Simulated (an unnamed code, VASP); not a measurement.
## Tc: VASP beside the unnamed code

Aim: how closely do two programs agree when they are given the same cell, functional and k mesh? The cell is taken from a series of runs on this material, whose earlier steps may have relaxed, scaled, displaced or heated it; both programs get it as it stands.

Main program and level: unnamed code; plane waves, with VASP 6.6.1 beside it; PBEsol.

**1. The structure**

It takes space group P6_3/mmc (No. 194, hexagonal). The conventional cell has a = 2.695 Å, b = 2.695 Å, c = 4.317 Å, α = 90.00°, β = 90.00°, γ = 120.00°. Nearest to Tc lie 12 Tc at 2.66 to 2.70 Å.

As a file:

```xyz
2
Lattice="2.6954 0.0000 0.0000 -1.3477 2.3343 0.0000 0.0000 0.0000 4.3165" Properties=species:S:1:pos:R:3 pbc="T T T"
Tc    0.0000    1.5562    1.0791
Tc    1.3477    0.7781    3.2374
```

**2. VASP: zone-centre phonons, PBEsol**

Second derivatives magnify differences that forces hide, and they need a tight electronic threshold.

Lines of VASP's logs that name or quote its potential files are left out.

File INCAR:

```
SYSTEM = Tc
PREC = Accurate
ENCUT = 500
EDIFF = 1E-08
NELM = 120
ISMEAR = 1
SIGMA = 0.2
LREAL = .FALSE.
ALGO = Normal
GGA = PS
NBANDS = 19
LASPH = .TRUE.
LORBIT = 11
LWAVE = .FALSE.
LCHARG = .FALSE.
ISIF = 2
IBRION = 8
GGA_COMPAT = .FALSE.
KPAR = 2
```

File POSCAR:

```
Tc
1.0
    2.6953941836      0.0000000000      0.0000000000
   -1.3476970918      2.3342798362      0.0000000000
    0.0000000000      0.0000000000      4.3165483799
Tc
2
Direct
    0.3333333334      0.6666666668      0.2500000000
    0.6666666668      0.3333333334      0.7500000000
```

File KPOINTS:

```
Automatic mesh
0
Gamma
18 18 12
0 0 0
```

Potentials, in the order of the species: Tc_pv (PBE family, release 64).

On the command line:

```bash
> mpirun -np 2 vasp_std
```

Numbers of over 12 decimals in the logs are rounded to 6 here.

The program printed:

```text
[banner, memory and clock lines left out]
running    2 mpi-ranks, on    1 nodes
 distrk:  each k-point on    1 cores,    2 groups
 distr:  one band on    1 cores,    1 groups

 POSCAR found type information on POSCAR Tc
 POSCAR found :  1 types and       2 ions
|                                                                             |
|               ----> ADVICE to this user running VASP <----                  |
|                                                                             |
|     You enforced a specific xc type in the INCAR file but a different       |
|     [... a line on the potential file left out ...]
|     I HOPE YOU KNOW WHAT YOU ARE DOING!                                     |
|                                                                             |

 LDA part: xc-table for (Slater+PW92), standard interpolation
 POSCAR, INCAR and KPOINTS ok, starting setup
 FFT: planning ... GRIDC
 FFT: planning ... GRID_SOFT
 FFT: planning ... GRID
 WAVECAR not read
 entering main loop
       N       E                     dE             d eps       ncg     rms          rms(c)
DAV:   1     0.306229330151E+03    0.30623E+03   -0.16202E+04  9874   0.141E+03
DAV:   2    -0.165019827487E+02   -0.32273E+03   -0.31669E+03 10431   0.423E+02
DAV:   3    -0.240697666067E+02   -0.75678E+01   -0.75178E+01 10808   0.764E+01
DAV:   4    -0.241166440262E+02   -0.46877E-01   -0.46866E-01 10784   0.659E+00
DAV:   5    -0.241170752941E+02   -0.43127E-03   -0.43126E-03 10738   0.618E-01    0.275E+01
DAV:   6    -0.227080946537E+02    0.14090E+01   -0.27489E+00 10616   0.161E+01    0.900E+00
DAV:   7    -0.225215745656E+02    0.18652E+00   -0.52818E-01 10943   0.660E+00    0.103E+00
DAV:   8    -0.225092287207E+02    0.12346E-01   -0.11269E-02 10343   0.111E+00    0.120E-01
DAV:   9    -0.225093154655E+02   -0.86745E-04   -0.16022E-04 11046   0.115E-01    0.272E-02
DAV:  10    -0.225093187213E+02   -0.32559E-05   -0.96503E-06 10589   0.268E-02    0.708E-03
DAV:  11    -0.225093188183E+02   -0.96971E-07   -0.30361E-07 10982   0.497E-03    0.898E-04
DAV:  12    -0.225093185284E+02    0.28991E-06   -0.35214E-08 10255   0.144E-03    0.245E-04
DAV:  13    -0.225093185440E+02   -0.15606E-07   -0.14123E-09  5926   0.314E-04    0.655E-05
DAV:  14    -0.225093185341E+02    0.99349E-08   -0.11729E-10  5515   0.852E-05
   1 F= -.22509319E+02 E0= -.22510317E+02  d E =0.299416E-02
 Linear response reoptimize wavefunctions to high precision
DAV:   1    -0.225093185347E+02   -0.65938E-09   -0.16864E-11  5572   0.331E-05
DAV:   2    -0.225093185347E+02   -0.45475E-11   -0.45310E-12  5344   0.131E-05
 Linear response DOF=           2
 Linear response progress:
  Degree of freedom:   1/  2
       N       E                     dE             d eps       ncg     rms          rms(c)
RMM:   1    -0.836711445364E+00   -0.83671E+00   -0.44836E+00 44849   0.401E+01
RMM:   2    -0.926486919652E+00   -0.89775E-01   -0.14401E-01 65065   0.301E+00    0.156E-01
RMM:   3    -0.923760808358E+00    0.27261E-02   -0.23734E-03 62248   0.442E-01    0.751E-02
RMM:   4    -0.921579800944E+00    0.21810E-02   -0.66527E-04 68878   0.225E-01    0.229E-02
RMM:   5    -0.921289216955E+00    0.29058E-03   -0.72832E-05 73722   0.703E-02    0.767E-03
RMM:   6    -0.921211879597E+00    0.77337E-04   -0.16547E-05 79507   0.249E-02    0.522E-03
RMM:   7    -0.921154769731E+00    0.57110E-04   -0.52090E-06 78900   0.949E-03    0.844E-04
RMM:   8    -0.921191211518E+00   -0.36442E-04   -0.44302E-06 79182   0.339E-03    0.361E-04
RMM:   9    -0.921201918516E+00   -0.10707E-04   -0.20519E-06 82004   0.126E-03    0.957E-05
RMM:  10    -0.921205534056E+00   -0.36155E-05   -0.11457E-06 85038   0.518E-04    0.235E-05
RMM:  11    -0.921206197693E+00   -0.66364E-06   -0.64181E-07 79400   0.253E-04    0.787E-06
RMM:  12    -0.921206212991E+00   -0.15298E-07   -0.27624E-07 78253   0.169E-04    0.360E-06
RMM:  13    -0.921206104804E+00    0.10819E-06   -0.14207E-07 79452   0.128E-04    0.119E-06
RMM:  14    -0.921206121854E+00   -0.17050E-07   -0.70523E-08 81317   0.109E-04    0.754E-07
RMM:  15    -0.921206166168E+00   -0.44314E-07   -0.32098E-08 71067   0.101E-04    0.279E-07
RMM:  16    -0.921206160035E+00    0.61325E-08   -0.11622E-08 43557   0.957E-05    0.163E-07
 first order change of Fermi-energy  -0.16343E-04
 force on displaced ion       1 direction 1 :  -4.345   0.000   0.000
 Linear response progress:
  Degree of freedom:   2/  2
       N       E                     dE             d eps       ncg     rms          rms(c)
RMM:   1    -0.992537729080E+00   -0.99254E+00   -0.42884E+00 15571   0.406E+01
RMM:   2    -0.109564684256E+01   -0.10311E+00   -0.15826E-01 22427   0.314E+00    0.225E-01
RMM:   3    -0.109363707103E+01    0.20098E-02   -0.35862E-03 21718   0.467E-01    0.110E-01
RMM:   4    -0.109207300218E+01    0.15641E-02   -0.69538E-04 24180   0.216E-01    0.353E-02
RMM:   5    -0.109148138677E+01    0.59162E-03   -0.13596E-04 27114   0.773E-02    0.219E-02
RMM:   6    -0.109138421649E+01    0.97170E-04    0.44632E-05 24604   0.242E-02    0.103E-02
RMM:   7    -0.109120609935E+01    0.17812E-03   -0.35018E-05 24043   0.140E-02    0.168E-03
RMM:   8    -0.109120687368E+01   -0.77433E-06    0.47714E-05 25080   0.658E-03    0.469E-04
RMM:   9    -0.109120612337E+01    0.75030E-06    0.12774E-05 27981   0.247E-03    0.225E-04
RMM:  10    -0.109120591529E+01    0.20808E-06    0.20747E-06 26629   0.102E-03    0.661E-05
RMM:  11    -0.109120542513E+01    0.49016E-06    0.61025E-06 27365   0.460E-04    0.188E-05
RMM:  12    -0.109120589297E+01   -0.46784E-06    0.19306E-06 29502   0.249E-04    0.414E-06
RMM:  13    -0.109120594632E+01   -0.53350E-07    0.89315E-07 29976   0.177E-04    0.273E-06
RMM:  14    -0.109120590820E+01    0.38120E-07    0.44993E-07 26709   0.150E-04    0.782E-07
RMM:  15    -0.109120589917E+01    0.90319E-08    0.31063E-07 28386   0.134E-04    0.543E-07
RMM:  16    -0.109120590549E+01   -0.63156E-08    0.11817E-07 24594   0.128E-04    0.164E-07
RMM:  17    -0.109120590174E+01    0.37484E-08    0.72060E-08 20048   0.124E-04    0.880E-08
 first order change of Fermi-energy   0.11347E-03
 force on displaced ion       1 direction 3 :  -0.000   0.000  -2.424
 Linear response finished
```

Parts of OUTCAR (step 2):

```text
ion  position               nearest neighbor table
   1  0.333  0.667  0.250-   2 2.66   2 2.66   2 2.66   2 2.66   2 2.66   2 2.66
   2  0.667  0.333  0.750-   1 2.66   1 2.66   1 2.66   1 2.66   1 2.66   1 2.66

  LATTYP: Found a hexagonal cell.
 ALAT       =     2.6953941836
 C/A-ratio  =     1.6014534743

 Subroutine GETGRP returns: Found 24 space group operations
 (whereof 12 operations were pure point group operations)

The static configuration has the point symmetry D_3d.
 The point group associated with its full space group is D_6h.

 Found    259 irreducible k-points:

   k-points           NKPTS =    259   k-points in BZ     NKDIM =    259   number of bands    NBANDS=     19

   dimension x,y,z NGX =    20 NGY =   20 NGZ =   32
   dimension x,y,z NGXF=    40 NGYF=   40 NGZF=   64

   ENCUT  =  500.0 eV  36.75 Ry    6.06 a.u.   4.91  4.91  7.87*2*pi/ulx,y,z

   NELECT =      26.0000    total number of electrons

 k-points in reciprocal lattice and weights: Automatic mesh
   0.00000000  0.00000000  0.00000000       0.000
   0.05555556  0.00000000  0.00000000       0.002
   0.11111111  0.00000000  0.00000000       0.002
   0.16666667  0.00000000  0.00000000       0.002
   0.22222222  0.00000000  0.00000000       0.002
   0.27777778  0.00000000  0.00000000       0.002
   0.33333333  0.00000000  0.00000000       0.002
   0.38888889  0.00000000  0.00000000       0.002
   0.44444444  0.00000000  0.00000000       0.002
[...]
0.33333333  0.27777778  0.50000000       0.003
   0.33333333  0.33333333  0.50000000       0.001

 average (electrostatic) potential at core
       1 -65.9733       2 -65.9733

  Total        1.6660064      1.6660064      1.6657444      0.0000000      0.0000000      0.0000000
  in kB       98.2823241     98.2823241     98.2668701      0.0000000      0.0000000      0.0000000
  external PRESSURE =      98.2771727 kB  Pullay stress =       0.0000000 kB

  energy-cutoff  :      500.00
  volume of cell :       27.16
      direct lattice vectors                 reciprocal lattice vectors
     2.695394184  0.000000000  0.000000000     0.371003249  0.214198826  0.000000000
    -1.347697092  2.334279836  0.000000000     0.000000000  0.428397652  0.000000000
     0.000000000  0.000000000  4.316548380     0.000000000  0.000000000  0.231666580

 POSITION                                       TOTAL-FORCE (eV/Angst)
 -----------------------------------------------------------------------------------
      0.00000      1.55619      1.07914         0.000000      0.000000      0.000000
      1.34770      0.77809      3.23741         0.000000      0.000000     -0.000000
 -----------------------------------------------------------------------------------
    total drift:                               -0.000000     -0.000000      0.000000

 Eigenvectors and eigenvalues of the dynamical matrix
 ----------------------------------------------------

   1 f  =    4.633913 THz    29.115733 2PiTHz  154.570694 cm-1    19.164315 meV
             X         Y         Z           dx          dy          dz
      0.000000  1.556187  1.079137    -0.707107    0.000000    0.000000
      1.347697  0.778093  3.237411     0.707107    0.000000    0.000000

   2 f  =    4.633913 THz    29.115733 2PiTHz  154.570694 cm-1    19.164315 meV
             X         Y         Z           dx          dy          dz
      0.000000  1.556187  1.079137    -0.000000    0.707107    0.000000
      1.347697  0.778093  3.237411    -0.000000   -0.707107    0.000000

   3 f  =    3.461242 THz    21.747627 2PiTHz  115.454619 cm-1    14.314542 meV
             X         Y         Z           dx          dy          dz
      0.000000  1.556187  1.079137     0.000000    0.000000   -0.707107
      1.347697  0.778093  3.237411     0.000000    0.000000    0.707107

   4 f  =    0.000000 THz     0.000000 2PiTHz    0.000001 cm-1     0.000000 meV
             X         Y         Z           dx          dy          dz
      0.000000  1.556187  1.079137    -0.688191    0.162460    0.000000
      1.347697  0.778093  3.237411    -0.688191    0.162460    0.000000

   5 f/i=    0.000000 THz     0.000000 2PiTHz    0.000001 cm-1     0.000000 meV
             X         Y         Z           dx          dy          dz
      0.000000  1.556187  1.079137     0.000000    0.000000    0.707107
      1.347697  0.778093  3.237411     0.000000    0.000000    0.707107

   6 f/i=    0.000000 THz     0.000000 2PiTHz    0.000001 cm-1     0.000000 meV
             X         Y         Z           dx          dy          dz
      0.000000  1.556187  1.079137    -0.162460   -0.688191    0.000000
      1.347697  0.778093  3.237411    -0.162460   -0.688191    0.000000

 ELASTIC MODULI CONTR FROM IONIC RELAXATION (kBar)
 Direction    XX          YY          ZZ          XY          YZ          ZX
 --------------------------------------------------------------------------------
 XX        -200.4934    200.4934     -0.0000     -0.0000      0.0000      0.0000
 YY         200.4934   -200.4934      0.0000      0.0000      0.0000     -0.0000
 ZZ          -0.0000      0.0000     -0.0000      0.0000      0.0000      0.0000
 XY          -0.0000      0.0000      0.0000   -200.4934      0.0000      0.0000
 YZ           0.0000      0.0000      0.0000      0.0000      0.0000      0.0000
 ZX           0.0000     -0.0000      0.0000      0.0000      0.0000     -0.0000
 --------------------------------------------------------------------------------
```

Energies printed during the response cycles are not total energies of the cell. The PAW data sets were made with PBE, which is usual practice but a small mismatch for other functionals.

(Continued in part 2 of 2.)

[Lines on the potential files, build, host, timing and source positions are cut from VASP's logs without a mark.]

[Logs are printed without paths, hosts, clocks, repeated set-up lines and the standing remarks that a program may print on its own settings, such as how far it seeks lower states.]

[Hosts, paths, dates, database ids (printed as entryN), source tags and the programs' standing remarks are cut or masked in the printed files.]

[VASP runs that did not converge can be left out without a line of their own.]
